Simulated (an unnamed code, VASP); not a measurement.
# Y: VASP beside the unnamed code, part 2 of 2

Aim: how closely do two programs agree when they are given the same cell, functional and k mesh? The cell is taken from a series of runs on this material, whose earlier steps may have relaxed, scaled, displaced or heated it; both programs get it as it stands.

VASP 6.6.1 and the unnamed code.

So far: The structure; the unnamed code: zone-centre phonons, PBEsol.

## 3. VASP: zone-centre phonons, PBEsol

Level of this step: PBEsol; plane waves and PAW (Y_sv) (VASP).

The same cell, functional, mesh and smearing now go to VASP, with its own data sets.

Lines of VASP's logs that name or quote its potential files are left out.

Contents of INCAR:

```
SYSTEM = Y
PREC = Accurate
ENCUT = 500
EDIFF = 1E-08
NELM = 120
ISMEAR = 1
SIGMA = 0.2
LREAL = .FALSE.
ALGO = Normal
GGA = PS
NBANDS = 17
LASPH = .TRUE.
LORBIT = 11
LWAVE = .FALSE.
LCHARG = .FALSE.
ISIF = 2
IBRION = 8
GGA_COMPAT = .FALSE.
KPAR = 2
```

Contents of POSCAR:

```
Y
1.0
    3.5216474682      0.0000000000      0.0000000000
   -1.7608237341      3.0498361707      0.0000000000
    0.0000000000      0.0000000000      5.4785578164
Y
2
Direct
    0.3333333334      0.6666666668      0.2500000000
    0.6666666668      0.3333333334      0.7500000000
```

Contents of KPOINTS:

```
Automatic mesh
0
Gamma
15 15 8
0 0 0
```

Potentials, in the order of the species: Y_sv (PBE family, release 64).

Run with:

```
$ mpirun -np 2 vasp_std
```

Numbers of over 12 decimals in the logs are rounded to 6 here.

What it wrote:

```text
[banner, memory and clock lines left out]
running    2 mpi-ranks, on    1 nodes
 distrk:  each k-point on    1 cores,    2 groups
 distr:  one band on    1 cores,    1 groups

 POSCAR found type information on POSCAR Y
 POSCAR found :  1 types and       2 ions
|                                                                             |
|               ----> ADVICE to this user running VASP <----                  |
|                                                                             |
|     You enforced a specific xc type in the INCAR file but a different       |
|     [... a line on the potential file left out ...]
|     I HOPE YOU KNOW WHAT YOU ARE DOING!                                     |
|                                                                             |

 LDA part: xc-table for (Slater+PW92), standard interpolation
 POSCAR, INCAR and KPOINTS ok, starting setup
 FFT: planning ... GRIDC
 FFT: planning ... GRID_SOFT
 FFT: planning ... GRID
 WAVECAR not read
 entering main loop
       N       E                     dE             d eps       ncg     rms          rms(c)
DAV:   1     0.863116654238E+02    0.86312E+02   -0.11282E+04  4606   0.121E+03
DAV:   2    -0.692435066498E+01   -0.93236E+02   -0.91882E+02  5824   0.264E+02
DAV:   3    -0.138135563993E+02   -0.68892E+01   -0.68343E+01  8003   0.444E+01
DAV:   4    -0.139897037207E+02   -0.17615E+00   -0.17607E+00  5699   0.738E+00
DAV:   5    -0.139933824321E+02   -0.36787E-02   -0.36781E-02  6645   0.817E-01    0.354E+01
DAV:   6    -0.136665742633E+02    0.32681E+00   -0.42308E-01  4939   0.424E+00    0.218E+01
DAV:   7    -0.136233008027E+02    0.43273E-01   -0.83317E-01  6422   0.537E+00    0.183E+00
DAV:   8    -0.136104855527E+02    0.12815E-01   -0.13712E-01  5733   0.230E+00    0.517E-01
DAV:   9    -0.136103419669E+02    0.14359E-03   -0.45824E-03  6463   0.453E-01    0.178E-01
DAV:  10    -0.136103327929E+02    0.91740E-05   -0.68483E-04  5739   0.225E-01    0.768E-02
DAV:  11    -0.136103367285E+02   -0.39356E-05   -0.41095E-05  6856   0.463E-02    0.565E-02
DAV:  12    -0.136103331222E+02    0.36063E-05   -0.76911E-06  5350   0.223E-02    0.180E-02
DAV:  13    -0.136103333223E+02   -0.20014E-06   -0.11496E-06  5490   0.974E-03    0.438E-04
DAV:  14    -0.136103333478E+02   -0.25521E-07   -0.46379E-08  5852   0.101E-03    0.104E-03
DAV:  15    -0.136103333171E+02    0.30733E-07   -0.23917E-09  3345   0.415E-04    0.678E-04
DAV:  16    -0.136103333049E+02    0.12188E-07   -0.13693E-09  2973   0.249E-04    0.752E-05
DAV:  17    -0.136103333019E+02    0.30059E-08   -0.26195E-10  2937   0.121E-04
   1 F= -.13610333E+02 E0= -.13609977E+02  d E =-.106800E-02
 Linear response reoptimize wavefunctions to high precision
DAV:   1    -0.136103332990E+02    0.28745E-08   -0.92972E-11  3013   0.697E-05
DAV:   2    -0.136103332990E+02    0.10004E-10   -0.33747E-11  2911   0.351E-05
 Linear response DOF=           2
 Linear response progress:
  Degree of freedom:   1/  2
       N       E                     dE             d eps       ncg     rms          rms(c)
RMM:   1    -0.266945024905E+00   -0.26695E+00    0.40122E+00 22605   0.107E+01
RMM:   2    -0.253004776334E+00    0.13940E-01   -0.19102E-01 32944   0.200E+00    0.174E-01
RMM:   3    -0.254501266251E+00   -0.14965E-02   -0.15388E-02 38943   0.611E-01    0.845E-02
RMM:   4    -0.254902276381E+00   -0.40101E-03   -0.25737E-03 45190   0.221E-01    0.295E-02
RMM:   5    -0.254945967553E+00   -0.43691E-04   -0.47487E-04 47622   0.953E-02    0.186E-02
RMM:   6    -0.254838952633E+00    0.10701E-03   -0.99382E-05 47995   0.362E-02    0.567E-03
RMM:   7    -0.254784593961E+00    0.54359E-04   -0.97720E-05 48502   0.191E-02    0.201E-03
RMM:   8    -0.254775185560E+00    0.94084E-05   -0.89780E-05 48699   0.101E-02    0.155E-03
RMM:   9    -0.254759434443E+00    0.15751E-04   -0.56258E-05 48638   0.650E-03    0.575E-04
RMM:  10    -0.254757951803E+00    0.14826E-05   -0.36923E-05 49154   0.432E-03    0.440E-04
RMM:  11    -0.254756094517E+00    0.18573E-05   -0.20013E-05 49371   0.315E-03    0.231E-04
RMM:  12    -0.254755125637E+00    0.96888E-06   -0.12271E-05 49662   0.245E-03    0.625E-05
RMM:  13    -0.254754911674E+00    0.21396E-06   -0.69591E-06 48906   0.201E-03    0.955E-05
RMM:  14    -0.254754874659E+00    0.37014E-07   -0.44408E-06 49480   0.170E-03    0.150E-04
RMM:  15    -0.254755066152E+00   -0.19149E-06   -0.26393E-06 48859   0.147E-03    0.250E-04
RMM:  16    -0.254755064892E+00    0.12605E-08   -0.17238E-06 48593   0.129E-03    0.297E-04
RMM:  17    -0.254755097549E+00   -0.32657E-07   -0.82547E-07 47838   0.115E-03    0.343E-04
RMM:  18    -0.254755327381E+00   -0.22983E-06   -0.52669E-07 47610   0.104E-03    0.415E-04
RMM:  19    -0.254756546814E+00   -0.12194E-05   -0.12966E-07 44517   0.963E-04    0.648E-04
RMM:  20    -0.254756685537E+00   -0.13872E-06   -0.20011E-08 46815   0.862E-04    0.701E-04
RMM:  21    -0.254756884353E+00   -0.19882E-06    0.10080E-07 47200   0.794E-04    0.763E-04
RMM:  22    -0.254756422547E+00    0.46181E-06    0.13992E-07 44931   0.742E-04    0.681E-04
 first order change of Fermi-energy   0.32783E-04
 force on displaced ion       1 direction 1 :  -1.353  -0.000   0.000
 Linear response progress:
  Degree of freedom:   2/  2
       N       E                     dE             d eps       ncg     rms          rms(c)
RMM:   1    -0.312100278026E+00   -0.31210E+00    0.42032E+00  7677   0.108E+01
RMM:   2    -0.302215555268E+00    0.98847E-02   -0.19980E-01 11256   0.198E+00    0.391E-01
RMM:   3    -0.304593978918E+00   -0.23784E-02   -0.14104E-02 12521   0.590E-01    0.183E-01
RMM:   4    -0.305327130302E+00   -0.73315E-03   -0.22605E-03 14636   0.233E-01    0.349E-02
RMM:   5    -0.305209707551E+00    0.11742E-03   -0.43614E-04 15167   0.974E-02    0.211E-02
RMM:   6    -0.305093098792E+00    0.11661E-03   -0.10443E-04 15975   0.442E-02    0.823E-03
RMM:   7    -0.304894999752E+00    0.19810E-03   -0.27265E-05 15593   0.191E-02    0.515E-03
RMM:   8    -0.304877647919E+00    0.17352E-04   -0.12968E-05 15967   0.997E-03    0.106E-03
RMM:   9    -0.304861190681E+00    0.16457E-04   -0.52834E-06 16275   0.549E-03    0.408E-04
RMM:  10    -0.304857704060E+00    0.34866E-05   -0.51633E-06 16276   0.333E-03    0.230E-04
RMM:  11    -0.304860064412E+00   -0.23604E-05    0.30664E-06 16365   0.228E-03    0.161E-04
RMM:  12    -0.304858451219E+00    0.16132E-05    0.67469E-06 16119   0.173E-03    0.130E-04
RMM:  13    -0.304857295746E+00    0.11555E-05    0.62579E-06 16231   0.138E-03    0.822E-05
RMM:  14    -0.304858020931E+00   -0.72518E-06    0.54680E-06 16050   0.116E-03    0.790E-05
RMM:  15    -0.304855949297E+00    0.20716E-05    0.44518E-06 15241   0.103E-03    0.150E-04
RMM:  16    -0.304858034811E+00   -0.20855E-05    0.35974E-06 15271   0.907E-04    0.139E-04
RMM:  17    -0.304858061444E+00   -0.26633E-07    0.26990E-06 15922   0.767E-04    0.165E-04
RMM:  18    -0.304858068454E+00   -0.70102E-08    0.21516E-06 16065   0.688E-04    0.182E-04
RMM:  19    -0.304858074122E+00   -0.56683E-08    0.17632E-06 15746   0.629E-04    0.199E-04
RMM:  20    -0.304858045998E+00    0.28125E-07    0.15118E-06 15824   0.583E-04    0.211E-04
RMM:  21    -0.304857815693E+00    0.23031E-06    0.13598E-06 15562   0.548E-04    0.197E-04
 first order change of Fermi-energy   0.39929E-04
 force on displaced ion       1 direction 3 :  -0.000  -0.000  -4.338
 Linear response finished
```

Hardware: 2 MPI ranks of Intel Xeon Platinum 8375C at 2.90GHz (Ice Lake), shared host.

OUTCAR, selected parts (step 3):

```text
ion  position               nearest neighbor table
   1  0.333  0.667  0.250-   2 3.41   2 3.41   2 3.41   2 3.41   2 3.41   2 3.41
   2  0.667  0.333  0.750-   1 3.41   1 3.41   1 3.41   1 3.41   1 3.41   1 3.41

  LATTYP: Found a hexagonal cell.
 ALAT       =     3.5216474682
 C/A-ratio  =     1.5556803643

 Subroutine GETGRP returns: Found 24 space group operations
 (whereof 12 operations were pure point group operations)

The static configuration has the point symmetry D_3d.
 The point group associated with its full space group is D_6h.

 Found    135 irreducible k-points:

   k-points           NKPTS =    135   k-points in BZ     NKDIM =    135   number of bands    NBANDS=     17

   dimension x,y,z NGX =    28 NGY =   28 NGZ =   40
   dimension x,y,z NGXF=    56 NGYF=   56 NGZF=   80

   ENCUT  =  500.0 eV  36.75 Ry    6.06 a.u.   6.42  6.42  9.99*2*pi/ulx,y,z

   NELECT =      22.0000    total number of electrons

 k-points in reciprocal lattice and weights: Automatic mesh
   0.00000000  0.00000000  0.00000000       0.001
   0.06666667  0.00000000  0.00000000       0.003
   0.13333333  0.00000000  0.00000000       0.003
   0.20000000  0.00000000  0.00000000       0.003
   0.26666667  0.00000000  0.00000000       0.003
   0.33333333 -0.00000000  0.00000000       0.003
   0.40000000  0.00000000  0.00000000       0.003
   0.46666667 -0.00000000  0.00000000       0.003
   0.06666667  0.06666667  0.00000000       0.003
[...]
0.33333333  0.26666667  0.50000000       0.007
   0.33333333  0.33333333  0.50000000       0.001

 average (electrostatic) potential at core
       1 -36.7007       2 -36.7007

  Total        0.9853863      0.9853863      0.9898726      0.0000000      0.0000000      0.0000000
  in kB       26.8304826     26.8304826     26.9526372      0.0000000      0.0000000      0.0000000
  external PRESSURE =      26.8712008 kB  Pullay stress =       0.0000000 kB

  energy-cutoff  :      500.00
  volume of cell :       58.84
      direct lattice vectors                 reciprocal lattice vectors
     3.521647468  0.000000000  0.000000000     0.283958008  0.163943232  0.000000000
    -1.760823734  3.049836171  0.000000000     0.000000000  0.327886465  0.000000000
     0.000000000  0.000000000  5.478557816     0.000000000  0.000000000  0.182529789

 POSITION                                       TOTAL-FORCE (eV/Angst)
 -----------------------------------------------------------------------------------
      0.00000      2.03322      1.36964         0.000000     -0.000000     -0.000000
      1.76082      1.01661      4.10892        -0.000000      0.000000      0.000000
 -----------------------------------------------------------------------------------
    total drift:                               -0.000000     -0.000000     -0.000000

 Eigenvectors and eigenvalues of the dynamical matrix
 ----------------------------------------------------

   1 f  =    4.883644 THz    30.684843 2PiTHz  162.900842 cm-1    20.197121 meV
             X         Y         Z           dx          dy          dz
      0.000000  2.033224  1.369639    -0.000000   -0.000000    0.707107
      1.760824  1.016612  4.108918     0.000000    0.000000   -0.707107

   2 f  =    2.727714 THz    17.138735 2PiTHz   90.986758 cm-1    11.280915 meV
             X         Y         Z           dx          dy          dz
      0.000000  2.033224  1.369639     0.000000    0.707107   -0.000000
      1.760824  1.016612  4.108918    -0.000000   -0.707107   -0.000000

   3 f  =    2.727714 THz    17.138735 2PiTHz   90.986758 cm-1    11.280915 meV
             X         Y         Z           dx          dy          dz
      0.000000  2.033224  1.369639    -0.707107    0.000000   -0.000000
      1.760824  1.016612  4.108918     0.707107   -0.000000   -0.000000

   4 f/i=    0.000000 THz     0.000000 2PiTHz    0.000000 cm-1     0.000000 meV
             X         Y         Z           dx          dy          dz
      0.000000  2.033224  1.369639     0.030988   -0.661899   -0.246840
      1.760824  1.016612  4.108918     0.030988   -0.661899   -0.246840

   5 f/i=    0.000000 THz     0.000000 2PiTHz    0.000002 cm-1     0.000000 meV
             X         Y         Z           dx          dy          dz
      0.000000  2.033224  1.369639    -0.026863    0.245794   -0.662468
      1.760824  1.016612  4.108918    -0.026863    0.245794   -0.662468

   6 f/i=    0.000000 THz     0.000000 2PiTHz    0.000002 cm-1     0.000000 meV
             X         Y         Z           dx          dy          dz
      0.000000  2.033224  1.369639     0.705917    0.038409   -0.014374
      1.760824  1.016612  4.108918     0.705917    0.038409   -0.014374

 ELASTIC MODULI CONTR FROM IONIC RELAXATION (kBar)
 Direction    XX          YY          ZZ          XY          YZ          ZX
 --------------------------------------------------------------------------------
 XX         -52.0993     52.0993      0.0000     -0.0000     -0.0000      0.0000
 YY          52.0993    -52.0993     -0.0000      0.0000      0.0000      0.0000
 ZZ           0.0000     -0.0000     -0.0000      0.0000     -0.0000      0.0000
 XY          -0.0000      0.0000      0.0000    -52.0993     -0.0000      0.0000
 YZ          -0.0000      0.0000     -0.0000     -0.0000     -0.0000      0.0000
 ZX           0.0000      0.0000      0.0000      0.0000      0.0000      0.0000
 --------------------------------------------------------------------------------
```

## 4. Comparison

Known differences besides the potentials themselves: the cutoff is 420 eV in the unnamed code and 500 eV in VASP; the unnamed code makes its cores anew for this functional, VASP keeps those of its PBE data sets. Total energies have different zeros and are not compared.

Compared:

| quantity | unnamed code | VASP | difference |
| --- | --- | --- | --- |
| optical mode 1 to 2 (cm⁻¹) | 90.8 | 91.0 | -0.16 % |
| optical mode 3 (cm⁻¹) | 163.6 | 162.9 | +0.41 % |

Modes are paired by rising frequency, not by their patterns, so a pair may set unlike modes beside each other; they are those without the splitting of longitudinal modes.

## 5. Outcome

* r.m.s. difference of the optical zone-centre modes, each program's sorted by frequency (zone-centre phonons, PBEsol): 0.40 cm⁻¹

The r.m.s. difference of the optical zone-centre modes, each program's sorted by frequency is 0.40 cm⁻¹ (zone-centre phonons, PBEsol). Such differences can come from data sets, numerical settings and the points named under the comparisons, not from the functional's error against experiment.

[Lines on the potential files, build, host, timing and source positions are cut from VASP's logs without a mark.]

[Logs are printed without paths, hosts, clocks, repeated set-up lines and the standing remarks that a program may print on its own settings, such as how far it seeks lower states.]

[Hosts, paths, dates, database ids (printed as entryN), source tags and the programs' standing remarks are cut or masked in the printed files.]

[VASP runs that did not converge can be left out without a line of their own.]
